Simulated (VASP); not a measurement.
# Hf8Os7 (a cell with a defect) in VASP: further runs

The runs below take Hf8Os7 (a cell with a defect) through single point, with PBE.

Program: VASP 6.6.1. These are calculated values, not measurements. Logs are shortened: lines on timing, memory, paths and dates and some standing lists are left out, and cuts for length are marked.

**1. Starting point**

The cell holds a defect, 15 atoms: a = 6.524 Å, b = 6.524 Å, c = 6.524 Å, α = 90.00°, β = 90.00°, γ = 90.00°.

**2. Single point, PBE**

The input, INCAR:

```
SYSTEM = Hf8Os7
ALGO = Normal ; EDIFF = 1E-6
ENCUT = 520 ; GGA = PE
ISIF = 2 ; ISMEAR = -1
LASPH = .TRUE. ; LCHARG = .FALSE.
LREAL = Auto ; LWAVE = .FALSE.
NBANDS = 81 ; NELM = 80
PREC = Accurate ; SIGMA = 0.1
```

The input, KPOINTS:

```
k-points
0
G
  2 2 2
  0 0 0
```

The input, POSCAR:

```
Hf8Os7
1.0
    6.5240580000      0.0000000000      0.0000000000
    0.0000000000      6.5240580000      0.0000000000
    0.0000000000      0.0000000000      6.5240580000
Os Hf
7 8
Direct
    0.2504726353      0.2502100686      0.2563445941
    0.2504743214      0.2502071563      0.7457442898
    0.2504729418      0.7502079227      0.2661637895
    0.2504749345      0.7502099154      0.7385613371
    0.7504738615      0.2502097621      1.1266789780
    0.7504749345      0.7502077695      0.2563436744
    0.7504720222      0.7502094555      0.7457452095
    0.0076542851     -0.0069711213     -0.0037511929
   -0.0069220721      0.0076035498      0.5002478519
    0.0076547449      0.5073898791     -0.0037518060
   -0.0069223787      0.4928138284      0.5002518371
    0.4932934379     -0.0069712746     -0.0037502732
    0.5078696419      0.0076040097      0.5002441732
    0.4932929781      0.5073892660     -0.0037514995
    0.5078691820      0.4928130621      0.5002475453
```

Potentials or basis: VASP PAW PBE potentials, release 64 (Os, Hf_pv).

Started as:

```bash
cat potpaw_PBE.64/Os/POTCAR potpaw_PBE.64/Hf_pv/POTCAR > POTCAR
mpirun -np 1 vasp_std > vasp.out
```

OUTCAR:

```text
SYSTEM = Hf8Os7
   EDIFF = 1E-6
   ENCUT = 520
   GGA = PE
   ISIF = 2
   ISMEAR = -1
   LASPH = .TRUE.
   LREAL = Auto
   NELM = 80
   PREC = Accurate

 ion  position               nearest neighbor table
   1  0.250  0.250  0.256-  15 2.80  13 2.80   9 2.80  11 2.80  10 2.86   8 2.86  14 2.86  12 2.86
                             2 3.19   3 3.26   3 3.26   2 3.33   5 3.37   5 3.37
   2  0.250  0.250  0.746-  11 2.81   9 2.81  15 2.81  13 2.81   8 2.83  12 2.83  14 2.83  10 2.83
                             1 3.19   4 3.26   4 3.26   1 3.33
   3  0.250  0.750  0.266-  13 2.82   9 2.82  15 2.82  11 2.82  10 2.85  14 2.85   8 2.85  12 2.85
                             4 3.08   1 3.26   6 3.26   6 3.26   1 3.26
   4  0.250  0.750  0.739-  12 2.80  14 2.80  10 2.80   8 2.80  11 2.84   9 2.84  15 2.84  13 2.84
                             3 3.08   7 3.26   2 3.26   2 3.26   7 3.26
   5  0.750  0.250  0.127-  14 2.52  12 2.52   8 2.52  10 2.52  13 3.31  15 3.31   9 3.31  11 3.31
                             6 3.37   1 3.37   1 3.37   6 3.37
   6  0.750  0.750  0.256-  13 2.80   9 2.80  15 2.80  11 2.80  10 2.86   8 2.86  14 2.86  12 2.86
                             7 3.19   3 3.26   3 3.26   7 3.33   5 3.37   5 3.37
   7  0.750  0.750  0.746-  11 2.81  15 2.81   9 2.81  13 2.81  12 2.83  14 2.83   8 2.83  10 2.83
                             6 3.19   4 3.26   4 3.26   6 3.33
   8  0.008  0.993  0.996-   5 2.52   4 2.80   2 2.83   7 2.83   3 2.85   6 2.86   1 2.86  10 3.17
                            12 3.17   9 3.24   9 3.29  12 3.36  10 3.36
   9  0.993  0.008  0.500-   6 2.80   1 2.80   2 2.81   7 2.81   3 2.82   4 2.84  13 3.17  11 3.17
                             8 3.24   8 3.29   5 3.31  11 3.36  13 3.36
  10  0.008  0.507  0.996-   5 2.52   4 2.80   7 2.83   2 2.83   3 2.85   6 2.86   1 2.86  14 3.17
                             8 3.17  11 3.24  11 3.29   8 3.36  14 3.36
  11  0.993  0.493  0.500-   6 2.80   1 2.80   7 2.81   2 2.81   3 2.82   4 2.84  15 3.17   9 3.17
                            10 3.24  10 3.29   5 3.31   9 3.36  15 3.36
  12  0.493  0.993  0.996-   5 2.52   4 2.80   7 2.83   2 2.83   3 2.85   6 2.86   1 2.86   8 3.17
                            14 3.17  13 3.24  13 3.29  14 3.36   8 3.36
  13  0.508  0.008  0.500-   6 2.80   1 2.80   7 2.81   2 2.81   3 2.82   4 2.84   9 3.17  15 3.17
                            12 3.24  12 3.29   5 3.31  15 3.36   9 3.36
  14  0.493  0.507  0.996-   5 2.52   4 2.80   7 2.83   2 2.83   3 2.85   1 2.86   6 2.86  10 3.17
                            12 3.17  15 3.24  15 3.29  12 3.36  10 3.36
  15  0.508  0.493  0.500-   1 2.80   6 2.80   7 2.81   2 2.81   3 2.82   4 2.84  11 3.17  13 3.17
                            14 3.24  14 3.29   5 3.31  13 3.36  11 3.36

  LATTYP: Found a simple cubic cell.
 ALAT       =     6.5240580000

  Lattice vectors:

 A1 = (   6.5240580000,   0.0000000000,   0.0000000000)
 A2 = (   0.0000000000,   6.5240580000,   0.0000000000)
 A3 = (   0.0000000000,   0.0000000000,   6.5240580000)

Analysis of symmetry for initial positions (statically):
=====================================================================
 Subroutine PRICEL returns:
 Original cell was already a primitive cell.

 Routine SETGRP: Setting up the symmetry group for a
 simple cubic supercell.

 Subroutine GETGRP returns: Found  8 space group operations
 (whereof  1 operations were pure point group operations)
 out of a pool of 48 trial point group operations.

The static configuration has the point symmetry C_1 .
 The point group associated with its full space group is C_4v.

Analysis of symmetry for dynamics (positions and initial velocities):
=====================================================================
 Subroutine PRICEL returns:
 Original cell was already a primitive cell.

 Routine SETGRP: Setting up the symmetry group for a
 simple cubic supercell.

 Subroutine GETGRP returns: Found  8 space group operations
 (whereof  1 operations were pure point group operations)
 out of a pool of 48 trial point group operations.

The dynamic configuration has the point symmetry C_1 .
 The point group associated with its full space group is C_4v.

 Subroutine INISYM returns: Found  8 space group operations
 (whereof  1 operations are pure point group operations),
 and found     1 'primitive' translations

----------------------------------------------------------------------------------------

                                     Primitive cell

  volume of cell :     277.6857

  direct lattice vectors                    reciprocal lattice vectors
     6.524058000  0.000000000  0.000000000     0.153278834  0.000000000  0.000000000
     0.000000000  6.524058000  0.000000000     0.000000000  0.153278834  0.000000000
     0.000000000  0.000000000  6.524058000     0.000000000  0.000000000  0.153278834

  length of vectors
     6.524058000  6.524058000  6.524058000     0.153278834  0.153278834  0.153278834

  position of ions in fractional coordinates (direct lattice)
     0.250472635  0.250210069  0.256344594
     0.250474321  0.250207156  0.745744290
     0.250472942  0.750207923  0.266163789
     0.250474934  0.750209915  0.738561337
     0.750473861  0.250209762  0.126678978
     0.750474934  0.750207770  0.256343674
     0.750472022  0.750209455  0.745745210
     0.007654285  0.993028879  0.996248807
     0.993077928  0.007603550  0.500247852
     0.007654745  0.507389879  0.996248194
     0.993077621  0.492813828  0.500251837
     0.493293438  0.993028725  0.996249727
     0.507869642  0.007604010  0.500244173
     0.493292978  0.507389266  0.996248501
     0.507869182  0.492813062  0.500247545

  ion indices of the primitive-cell ions
   primitive index   ion index
                 1           1
                 2           2
                 3           3
                 4           4
                 5           5
                 6           6
                 7           7
                 8           8
                 9           9
                10          10
                11          11
                12          12
                13          13
                14          14
                15          15

----------------------------------------------------------------------------------------

 KPOINTS: k-points

Automatic generation of k-mesh.
 Grid dimensions read from file:
 generate k-points for:    2    2    2

 Generating k-lattice:

  Cartesian coordinates                     Fractional coordinates (reciprocal lattice)
     0.076639417  0.000000000  0.000000000     0.500000000  0.000000000  0.000000000
     0.000000000  0.076639417  0.000000000     0.000000000  0.500000000  0.000000000
     0.000000000  0.000000000  0.076639417     0.000000000  0.000000000  0.500000000

  Length of vectors
     0.076639417  0.076639417  0.076639417

  Shift w.r.t. Gamma in fractional coordinates (k-lattice)
     0.000000000  0.000000000  0.000000000

 Subroutine IBZKPT returns following result:
 ===========================================

 Found      6 irreducible k-points:

 Following reciprocal coordinates:
            Coordinates               Weight
  0.000000  0.000000  0.000000      1.000000
  0.500000  0.000000  0.000000      2.000000
  0.000000  0.000000  0.500000      1.000000
  0.500000  0.500000  0.000000      1.000000
  0.000000  0.500000  0.500000      2.000000
  0.500000  0.500000  0.500000      1.000000
   k-points           NKPTS =      6   k-points in BZ     NKDIM =      6   number of bands    NBANDS=     81
   number of dos      NEDOS =    301   number of ions     NIONS =     15
   total plane-waves  NPLWV = 125000
   dimension x,y,z NGX =    50 NGY =   50 NGZ =   50
   dimension x,y,z NGXF=   100 NGYF=  100 NGZF=  100
   ions per type =               7   8
   NGX,Y,Z   is equivalent  to a cutoff of  12.74, 12.74, 12.74 a.u.
   NGXF,Y,Z  is equivalent  to a cutoff of  25.48, 25.48, 25.48 a.u.
 SYSTEM =  Hf8Os7
   PREC   = accura    normal or accurate (medium, high low for compatibility)
   ISTART =      0    job   : 0-new  1-cont  2-samecut
   ICHARG =      2    charge: 1-file 2-atom 10-const
   ISPIN  =      1    spin polarized calculation?
   LNONCOLLINEAR =      F non collinear calculations
   LSORBIT =      F    spin-orbit coupling
   LASPH  =      T    aspherical Exc in radial PAW
   ENCUT  =  520.0 eV  38.22 Ry    6.18 a.u.  12.13 12.13 12.13*2*pi/ulx,y,z
   NELM   =     80;   NELMIN=  2; NELMDL= -5     # of ELM steps
   EDIFF  = 0.1E-05   stopping-criterion for ELM
   LREAL  =      T    real-space projection
   EDIFFG = 0.1E-04   stopping-criterion for IOM
   NSW    =      0    number of steps for IOM
   IBRION =     -1    ionic relax: 0-MD 1-quasi-New 2-CG
   NFREE  =      0    steps in history (QN), initial steepest desc. (CG)
   ISIF   =      2    stress and relaxation
   ISYM   =      2    0-nonsym 1-usesym 2-fastsym
   POTIM  = 0.5000    time-step for ionic-motion
   TEBEG  =    0.0;   TEEND  =   0.0 temperature during run
   PSTRESS=    0.0 pullay stress
   NELECT =     136.0000    total number of electrons
   NUPDOWN=      -1.0000    fix difference up-down
   EMIN   =  10.00;   EMAX   =-10.00  energy-range for DOS
   EFERMI =   0.00;   METHOD = LEGACY
   ISMEAR =    -1;   SIGMA  =   0.10  broadening in eV -4-tet -1-fermi 0-gaus
   EFERMI_NEDOS =   21; number of points for ismear=-14 and -15
   IALGO  =     38    algorithm
   IMIX   =      4    mixing-type and parameters
     AMIX     =   0.40;   BMIX     =  1.00
     AMIX_MAG =   1.60;   BMIX_MAG =  1.00
  volume/ion in A,a.u.               =      18.51       124.93
  Fermi-wavevector in a.u.,A,eV,Ry     =   1.290437  2.438571 22.656782  1.665226
  Thomas-Fermi vector in A             =   2.422268
   LORBIT       =      0    0 simple, 1 ext, 2 COOP (PROOUT), +10 PAW based schemes
   GGA     = PE    functional components
[... 5 lines left out ...]
 non-spin polarized calculation
  energy-cutoff  :      520.00
  volume of cell :      277.69
 maximum number of plane-waves:      7568
 NGX is ok and might be reduce to    50
   NGX = 25   NGY = 25   NGZ = 25

 number of electron     136.0000005 magnetization

 Free energy of the ion-electron system (eV)
  ---------------------------------------------------
  ext. energy  EPLUGINS =         0.00000000
  ---------------------------------------------------
  free energy    TOTEN  =      -163.69694173 eV

  energy without entropy =     -163.44448896  energy(sigma->0) =     -163.57071534

 E-fermi :   6.0863     XC(G=0): -12.2214

 val. band max:        6.0606452225   @ k =   0.0000   0.0000   0.0000
 cond. band min:       6.1380195670   @ k =   0.0000   0.0000   0.5000
 fundamental gap:      0.0773743445
 Fermi energy:         6.0863311277

 k-point     1 :       0.0000    0.0000    0.0000
  band No.  band energies     occupation
      1     -24.7417      2.00000
      2     -24.6548      2.00000
      3     -24.6548      2.00000
      4     -24.6374      2.00000
      5     -24.5875      2.00000
      6     -24.5256      2.00000
[... 72 lines left out ...]
     79       7.4706      0.00000
[... 414 lines left out ...]
     79       8.5112      0.00000
     80       8.5313      0.00000
 [bands above 80 left out]

------------------------ aborting loop because EDIFF is reached ----------------------------------------

  FORCE on cell =-STRESS in cart. coord.  units (eV):
  Direction    XX          YY          ZZ          XY          YZ          ZX
  --------------------------------------------------------------------------------------
  -------------------------------------------------------------------------------------
  Total        3.7773999      3.7773999     -6.0383913      0.0000000      0.0000000      0.0000000
  in kB       21.7946602     21.7946602    -34.8400202      0.0000000      0.0000000      0.0000000
  external PRESSURE =       2.9164334 kB  Pullay stress =       0.0000000 kB

 VOLUME and BASIS-vectors are now :
 -----------------------------------------------------------------------------
  energy-cutoff  :      520.00
  volume of cell :      277.69
      direct lattice vectors                 reciprocal lattice vectors
     6.524058000  0.000000000  0.000000000     0.153278834  0.000000000  0.000000000
     0.000000000  6.524058000  0.000000000     0.000000000  0.153278834  0.000000000
     0.000000000  0.000000000  6.524058000     0.000000000  0.000000000  0.153278834

 POSITION                                       TOTAL-FORCE (eV/Angst)
 -----------------------------------------------------------------------------------
      1.63410      1.63238      1.67241        -0.000000      0.000000     -0.285481
      1.63411      1.63237      4.86528        -0.000000      0.000000     -0.243394
      1.63410      4.89440      1.73647        -0.000000      0.000000     -0.358947
      1.63411      4.89441      4.81842        -0.000000      0.000000     -0.085533
      4.89613      1.63238      0.82646        -0.000000      0.000000      4.690133
      4.89614      4.89440      1.67240        -0.000000      0.000000     -0.285481
      4.89612      4.89441      4.86529        -0.000000      0.000000     -0.243394
      0.04994      6.47858      6.49958        -0.298741      0.298741     -0.466528
      6.47890      0.04961      3.26365         0.181441     -0.181441     -0.330448
      0.04994      3.31024      6.49958        -0.298741     -0.298741     -0.466528
      6.47890      3.21515      3.26367         0.181441      0.181441     -0.330448
      3.21827      6.47858      6.49959         0.298741      0.298741     -0.466528
      3.31337      0.04961      3.26362        -0.181441     -0.181441     -0.330448
      3.21827      3.31024      6.49958         0.298741     -0.298741     -0.466528
      3.31337      3.21514      3.26364        -0.181441      0.181441     -0.330448
 -----------------------------------------------------------------------------------
    total drift:                                0.002956      0.016110     -0.008598

  FREE ENERGIE OF THE ION-ELECTRON SYSTEM (eV)
  ---------------------------------------------------
  free  energy   TOTEN  =      -163.6969417295 eV

  energy  without entropy=     -163.4444889560  energy(sigma->0) =     -163.57071534
```

Wall time 10 min (1 thread of Intel Xeon Platinum 8375C at 2.90GHz (Ice Lake), shared host); peak memory 0.39 GiB.

Results:

| Item | Value |
| --- | --- |
| Free energy | -163.6969 eV |
| Pressure | 0.3 GPa |
| Largest force | 4.690 eV/Å |
| Band gap on the k mesh | none (metal or under the smearing width) |

Forces on the atoms (eV/Å):
```
Os   0.000  0.000 -0.285
Os   0.000  0.000 -0.243
Os   0.000  0.000 -0.359
Os   0.000  0.000 -0.086
Os   0.000  0.000  4.690
Os   0.000  0.000 -0.285
Os   0.000  0.000 -0.243
Hf  -0.299  0.299 -0.467
Hf   0.181 -0.181 -0.330
Hf  -0.299 -0.299 -0.467
Hf   0.181  0.181 -0.330
Hf   0.299  0.299 -0.467
Hf  -0.181 -0.181 -0.330
Hf   0.299 -0.299 -0.467
Hf  -0.181  0.181 -0.330
```

Stress tensor (GPa, compression positive):
```
 2.18  0.00  0.00
 0.00  2.18  0.00
 0.00  0.00 -3.48
```

Caveat: the k mesh is coarse (spacing up to 0.48 Å⁻¹), so the values aren't converged.

(Part 1 of 2 ends here.)
